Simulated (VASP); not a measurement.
# DyW2 (P-4m2) in VASP: further runs

Runs on DyW2. Level: PBE. Tasks: single point, relaxation of cell and atoms.

Everything below comes from runs of VASP 6.6.1. Logs are shortened: lines on timing, memory, paths and dates and some standing lists are left out, and cuts for length are marked.

## Step 1: The cell of the first run

Symmetry: P-4m2, No. 115, tetragonal system. Conventional cell: a = 3.495 Å, b = 3.495 Å, c = 5.183 Å, α = 90.00°, β = 90.00°, γ = 90.00°. Within 3.0 Å of Dy (site symmetry -4m2) lie 4 W at 2.26 Å. W (site symmetry 2mm) has 2 Dy at 2.26 Å within 3.0 Å.

The cell was built from a structure type or drawn by symmetry, and may not be a known phase.

## Step 2: Single point, PBE

INCAR reads:

```
SYSTEM = DyW2
  PREC = Accurate
  ENCUT = 500
  EDIFF = 1E-6
  ISMEAR = 0
  SIGMA = 0.1
  LREAL = .FALSE.
  LASPH = .TRUE.
  NELM = 200
  ALGO = Normal
  ISIF = 2
  LWAVE = .FALSE.
  LCHARG = .TRUE.
  GGA = PE
  LELF = .TRUE.
  LVHAR = .TRUE.
  NBANDS = 26
  GGA_COMPAT = .FALSE.
  LMAXMIX = 6
```

KPOINTS reads:

```
regular mesh
0
G
  6 6 4
  0 0 0
```

POSCAR reads:

```
DyW2
1.0
    3.4953011100      0.0000000000      0.0000000000
    0.0000000000      3.4953011100      0.0000000000
    0.0000000000      0.0000000000      5.1827539500
Dy W
1 2
Direct
    0.0000000000      0.0000000000      0.5000000000
    0.5000000000      0.0000000000      0.7777620000
    0.0000000000      0.5000000000      0.2222380000
```

Potentials or basis: VASP PAW PBE potentials, release 64 (Dy_3, W_sv), 4f in core.

Started as:

```
$ cat potpaw_PBE.64/Dy_3/POTCAR potpaw_PBE.64/W_sv/POTCAR > POTCAR
$ mpirun -np 1 vasp_std > vasp.out
```

OUTCAR:

```text
SYSTEM = DyW2
   PREC = Accurate
   ENCUT = 500
   EDIFF = 1E-6
   ISMEAR = 0
   LREAL = .FALSE.
   LASPH = .TRUE.
   NELM = 200
   ISIF = 2
   GGA = PE

 ion  position               nearest neighbor table
   1  0.000  0.000  0.500-   2 2.26   3 2.26   3 2.26   2 2.26
   2  0.500  0.000  0.778-   1 2.26   1 2.26   3 3.38   3 3.38   3 3.38   3 3.38
   3  0.000  0.500  0.222-   1 2.26   1 2.26   2 3.38   2 3.38   2 3.38   2 3.38

  LATTYP: Found a simple tetragonal cell.
 ALAT       =     3.4953011100
 C/A-ratio  =     1.4827775310

  Lattice vectors:

 A1 = (   3.4953011100,   0.0000000000,   0.0000000000)
 A2 = (   0.0000000000,   3.4953011100,   0.0000000000)
 A3 = (   0.0000000000,   0.0000000000,   5.1827539500)

Analysis of symmetry for initial positions (statically):
=====================================================================
 Subroutine PRICEL returns:
 Original cell was already a primitive cell.

 Routine SETGRP: Setting up the symmetry group for a
 simple tetragonal supercell.

 Subroutine GETGRP returns: Found  8 space group operations
 (whereof  8 operations were pure point group operations)
 out of a pool of 16 trial point group operations.

The static configuration has the point symmetry D_2d.

Analysis of symmetry for dynamics (positions and initial velocities):
=====================================================================
 Subroutine PRICEL returns:
 Original cell was already a primitive cell.

 Routine SETGRP: Setting up the symmetry group for a
 simple tetragonal supercell.

 Subroutine GETGRP returns: Found  8 space group operations
 (whereof  8 operations were pure point group operations)
 out of a pool of 16 trial point group operations.

The dynamic configuration has the point symmetry D_2d.

 Subroutine INISYM returns: Found  8 space group operations
 (whereof  8 operations are pure point group operations),
 and found     1 'primitive' translations

----------------------------------------------------------------------------------------

                                     Primitive cell

  volume of cell :      63.3184

  direct lattice vectors                    reciprocal lattice vectors
     3.495301110  0.000000000  0.000000000     0.286098384  0.000000000  0.000000000
     0.000000000  3.495301110  0.000000000     0.000000000  0.286098384  0.000000000
     0.000000000  0.000000000  5.182753950     0.000000000  0.000000000  0.192947612

  length of vectors
     3.495301110  3.495301110  5.182753950     0.286098384  0.286098384  0.192947612

  position of ions in fractional coordinates (direct lattice)
     0.000000000  0.000000000  0.500000000
     0.500000000  0.000000000  0.777762000
     0.000000000  0.500000000  0.222238000

  ion indices of the primitive-cell ions
   primitive index   ion index
                 1           1
                 2           2
                 3           3

----------------------------------------------------------------------------------------

 KPOINTS: regular mesh

Automatic generation of k-mesh.
 Grid dimensions read from file:
 generate k-points for:    6    6    4

 Generating k-lattice:

  Cartesian coordinates                     Fractional coordinates (reciprocal lattice)
     0.047683064  0.000000000  0.000000000     0.166666667  0.000000000  0.000000000
     0.000000000  0.047683064  0.000000000     0.000000000  0.166666667  0.000000000
     0.000000000  0.000000000  0.048236903     0.000000000  0.000000000  0.250000000

  Length of vectors
     0.047683064  0.047683064  0.048236903

  Shift w.r.t. Gamma in fractional coordinates (k-lattice)
     0.000000000  0.000000000  0.000000000

 Subroutine IBZKPT returns following result:
 ===========================================

 Found     30 irreducible k-points:

 Following reciprocal coordinates:
            Coordinates               Weight
  0.000000  0.000000  0.000000      1.000000
  0.166667  0.000000  0.000000      4.000000
  0.333333  0.000000  0.000000      4.000000
  0.500000  0.000000  0.000000      2.000000
  0.166667  0.166667  0.000000      4.000000
  0.333333  0.166667  0.000000      8.000000
[... 16 lines left out ...]
  0.333333  0.000000  0.500000      4.000000
  0.500000  0.000000  0.500000      2.000000
 [... further k-points ...]
   k-points           NKPTS =     30   k-points in BZ     NKDIM =     30   number of bands    NBANDS=     26
   number of dos      NEDOS =    301   number of ions     NIONS =      3
   total plane-waves  NPLWV =  31360
   dimension x,y,z NGX =    28 NGY =   28 NGZ =   40
   dimension x,y,z NGXF=    56 NGYF=   56 NGZF=   80
   ions per type =               1   2
   NGX,Y,Z   is equivalent  to a cutoff of  13.32, 13.32, 12.83 a.u.
   NGXF,Y,Z  is equivalent  to a cutoff of  26.64, 26.64, 25.66 a.u.
 SYSTEM =  DyW2
   PREC   = accura    normal or accurate (medium, high low for compatibility)
   ISTART =      0    job   : 0-new  1-cont  2-samecut
   ICHARG =      2    charge: 1-file 2-atom 10-const
   ISPIN  =      1    spin polarized calculation?
   LNONCOLLINEAR =      F non collinear calculations
   LSORBIT =      F    spin-orbit coupling
   LASPH  =      T    aspherical Exc in radial PAW
   ENCUT  =  500.0 eV  36.75 Ry    6.06 a.u.   6.37  6.37  9.45*2*pi/ulx,y,z
   NELM   =    200;   NELMIN=  2; NELMDL= -5     # of ELM steps
   EDIFF  = 0.1E-05   stopping-criterion for ELM
   LREAL  =      F    real-space projection
   EDIFFG = 0.1E-04   stopping-criterion for IOM
   NSW    =      0    number of steps for IOM
   IBRION =     -1    ionic relax: 0-MD 1-quasi-New 2-CG
   NFREE  =      0    steps in history (QN), initial steepest desc. (CG)
   ISIF   =      2    stress and relaxation
   ISYM   =      2    0-nonsym 1-usesym 2-fastsym
   POTIM  = 0.5000    time-step for ionic-motion
   TEBEG  =    0.0;   TEEND  =   0.0 temperature during run
   PSTRESS=    0.0 pullay stress
   NELECT =      37.0000    total number of electrons
   NUPDOWN=      -1.0000    fix difference up-down
   EMIN   =  10.00;   EMAX   =-10.00  energy-range for DOS
   EFERMI =   0.00;   METHOD = LEGACY
   ISMEAR =     0;   SIGMA  =   0.10  broadening in eV -4-tet -1-fermi 0-gaus
   EFERMI_NEDOS =   21; number of points for ismear=-14 and -15
   IALGO  =     38    algorithm
   IMIX   =      4    mixing-type and parameters
     AMIX     =   0.40;   BMIX     =  1.00
     AMIX_MAG =   1.60;   BMIX_MAG =  1.00
  volume/ion in A,a.u.               =      21.11       142.43
  Fermi-wavevector in a.u.,A,eV,Ry     =   1.368670  2.586412 25.487224  1.873258
  Thomas-Fermi vector in A             =   2.494614
   LORBIT       =      0    0 simple, 1 ext, 2 COOP (PROOUT), +10 PAW based schemes
   GGA     = PE    functional components
   LHFCALC =     F    Hartree Fock is set to
   AEXX    =    0.0000 exact exchange contribution
   IVDW    =     0    specifies the selected vdW correction
   LEPSILON=     F    determine dielectric tensor
   LRPA    =     F    only Hartree local field effects (RPA)
 non-spin polarized calculation
 Gauss-broadening in eV      SIGMA  =   0.10
  energy-cutoff  :      500.00
  volume of cell :       63.32
 maximum number of plane-waves:      1621
 NGX is ok and might be reduce to    28
   NGX = 13   NGY = 13   NGZ = 19

 number of electron      36.9999999 magnetization

 Free energy of the ion-electron system (eV)
  ---------------------------------------------------
  ext. energy  EPLUGINS =         0.00000000
  ---------------------------------------------------
  free energy    TOTEN  =       -17.30679224 eV

  energy without entropy =      -17.28599652  energy(sigma->0) =      -17.29639438

 E-fermi :   6.4634     XC(G=0): -11.6299

 val. band max:        6.4176376753   @ k =   0.3333   0.3333   0.5000
 cond. band min:       6.4669740235   @ k =   0.3333   0.1667   0.0000
 fundamental gap:      0.0493363482
 Fermi energy:         6.4634166372

 k-point     1 :       0.0000    0.0000    0.0000
  band No.  band energies     occupation
      1     -67.7208      2.00000
      2     -67.7135      2.00000
      3     -32.3863      2.00000
      4     -32.3863      2.00000
      5     -32.0820      2.00000
      6     -32.0012      2.00000
[... 18 lines left out ...]
     25      13.7688      0.00000
     26      13.8423      0.00000

 k-point     2 :       0.1667    0.0000    0.0000
  band No.  band energies     occupation
      1     -67.7195      2.00000
      2     -67.7133      2.00000
      3     -32.4031      2.00000
      4     -32.3841      2.00000
      5     -32.0940      2.00000
      6     -31.9956      2.00000
[... 18 lines left out ...]
     25      12.7577      0.00000
     26      13.2246      0.00000

 k-point     3 :       0.3333    0.0000    0.0000
  band No.  band energies     occupation
      1     -67.7169      2.00000
      2     -67.7128      2.00000
      3     -32.4233      2.00000
      4     -32.3798      2.00000
      5     -32.1344      2.00000
      6     -31.9809      2.00000
[... 18 lines left out ...]
     25      10.7152      0.00000
     26      12.9395      0.00000

 k-point     4 :       0.5000    0.0000    0.0000
  band No.  band energies     occupation
      1     -67.7154      2.00000
      2     -67.7128      2.00000
      3     -32.4263      2.00000
      4     -32.3776      2.00000
      5     -32.1614      2.00000
      6     -31.9732      2.00000
[... 18 lines left out ...]
     25      10.5023      0.00000
     26      12.2490      0.00000
[... 496 lines left out ...]
      1     -67.7246      2.00000
      2     -67.7082      2.00000
      3     -32.3895      2.00000
      4     -32.3817      2.00000
      5     -32.1597      2.00000
      6     -31.9458      2.00000
[... 18 lines left out ...]
     25      11.1646      0.00000
     26      11.6033      0.00000

 k-point    23 :       0.3333    0.0000    0.5000
  band No.  band energies     occupation
      1     -67.7196      2.00000
      2     -67.7100      2.00000
      3     -32.3924      2.00000
      4     -32.3788      2.00000
      5     -32.1685      2.00000
      6     -31.9933      2.00000
[... 18 lines left out ...]
     25      10.5076      0.00000
     26      11.9663      0.00000

 k-point    24 :       0.5000    0.0000    0.5000
  band No.  band energies     occupation
      1     -67.7154      2.00000
      2     -67.7128      2.00000
      3     -32.3875      2.00000
      4     -32.3774      2.00000
      5     -32.1791      2.00000
      6     -32.0150      2.00000
[... 18 lines left out ...]
     25       9.5413      0.00000
     26      12.0849      0.00000

 [... further k-points ...]

------------------------ aborting loop because EDIFF is reached ----------------------------------------

  FORCE on cell =-STRESS in cart. coord.  units (eV):
  Direction    XX          YY          ZZ          XY          YZ          ZX
  --------------------------------------------------------------------------------------
  -------------------------------------------------------------------------------------
  Total        5.1959834      5.1959834     13.4664145      0.0000000      0.0000000      0.0000000
  in kB      131.4766265    131.4766265    340.7475802      0.0000000      0.0000000      0.0000000
  external PRESSURE =     201.2336111 kB  Pullay stress =       0.0000000 kB

 VOLUME and BASIS-vectors are now :
 -----------------------------------------------------------------------------
  energy-cutoff  :      500.00
  volume of cell :       63.32
      direct lattice vectors                 reciprocal lattice vectors
     3.495301110  0.000000000  0.000000000     0.286098384  0.000000000  0.000000000
     0.000000000  3.495301110  0.000000000     0.000000000  0.286098384  0.000000000
     0.000000000  0.000000000  5.182753950     0.000000000  0.000000000  0.192947612

 POSITION                                       TOTAL-FORCE (eV/Angst)
 -----------------------------------------------------------------------------------
      0.00000      0.00000      2.59138        -0.000000      0.000000      0.000000
      1.74765      0.00000      4.03095         0.000000      0.000000      8.992977
      0.00000      1.74765      1.15180        -0.000000      0.000000     -8.992977
 -----------------------------------------------------------------------------------
    total drift:                               -0.000000      0.000000      0.000000

  FREE ENERGIE OF THE ION-ELECTRON SYSTEM (eV)
  ---------------------------------------------------
  free  energy   TOTEN  =       -17.3067922411 eV

  energy  without entropy=      -17.2859965188  energy(sigma->0) =      -17.29639438
```

Wall time 30 s (1 thread of Intel Xeon Platinum 8488C (Sapphire Rapids), shared host); peak memory 0.2 GiB.

Results:

```yaml
Free_energy: -17.3068 eV
Pressure: 20.1 GPa
Largest_force: 8.993 eV/Å
Band_gap_on_the_k_mesh: zero (an odd number of electrons rules out a gap without spin polarisation)
```

Forces on the atoms (eV/Å):
```
Dy   0.000  0.000  0.000
W    0.000  0.000  8.993
W    0.000  0.000 -8.993
```

Caveat: the cell stands under pressure; spin-orbit coupling is left out, which moves the levels of the heavy elements; the 4f electrons are frozen in the core, so they carry no moment and show no levels; forces of over 1 eV/Å act on the atoms, so gaps and moduli don't describe the material at rest. Spin polarisation is off, so any magnetic state and its effect on volume and gap are missing.

## Step 3: Single point, PBE

This run uses another cell than the first one, of 22.51 Å³/atom.

INCAR reads:

```
  PREC = Accurate
  ENCUT = 500
  EDIFF = 1E-6
  ISMEAR = 0
  SIGMA = 0.1
  LREAL = False
  LASPH = True
  NELM = 200
  ALGO = Normal
  ISIF = 2
  LWAVE = False
  LCHARG = False
  GGA = PE
  NBANDS = 26
  GGA_COMPAT = False
  LMAXMIX = 6
```

KPOINTS reads:

```
regular mesh
0
Gamma
  6 6 4
```

POSCAR reads:

```
DyW2
1.0
    3.2913557806      0.0000000000      0.0000000000
    0.0000000000      3.2913557806      0.0000000000
    0.0000000000      0.0000000000      6.2350811189
Dy W
1 2
Direct
    0.0000000000      0.0000000000      0.5000000000
    0.5000000000      0.0000000000      0.9074844518
    0.0000000000      0.5000000000      0.0925155482
```

Potentials or basis: VASP PAW PBE potentials, release 64 (Dy_3, W_sv), 4f in core.

Started as:

```
$ cat potpaw_PBE.64/Dy_3/POTCAR potpaw_PBE.64/W_sv/POTCAR > POTCAR
$ mpirun -np 1 vasp_std > vasp.out
```

Wall time 24 s (1 thread of Intel Xeon Platinum 8488C (Sapphire Rapids), shared host); peak memory 0.2 GiB.

It converged, with:

| Quantity | Value |
| --- | --- |
| Free energy | -27.8787 eV |
| Pressure | 0.4 GPa |
| Largest force | 0.035 eV/Å |
| Band gap on the k mesh | zero (an odd number of electrons rules out a gap without spin polarisation) |

Forces in eV/Å, atoms in the order of the input:
```
Dy   0.000  0.000  0.000
W    0.000  0.000 -0.035
W    0.000  0.000  0.035
```

Levels at points of the mesh, in eV from the Fermi level:
```
           k point  band 16  band 17  band 18  band 19  band 20  band 21
(0.00, 0.00, 0.00)    -1.08    -0.52     0.28     0.28     0.82     0.82
(0.50, 0.00, 0.00)    -1.95    -1.75    -0.91    -0.01     2.56     2.72
(0.50, 0.50, 0.00)    -0.56    -0.51    -0.42    -0.12    -0.12     0.72
(0.00, 0.00, 0.50)    -1.08    -0.58     0.12     0.12     0.36     1.22
(0.50, 0.00, 0.50)    -1.79    -1.67    -1.08     0.28     1.81     2.61
(0.50, 0.50, 0.50)    -1.21    -1.19     0.43     0.43     1.62     2.62
```

Caveat: spin-orbit coupling is left out, which moves the levels of the heavy elements; the 4f electrons are frozen in the core, so they carry no moment and show no levels.

(Continued in part 2 of 2.)
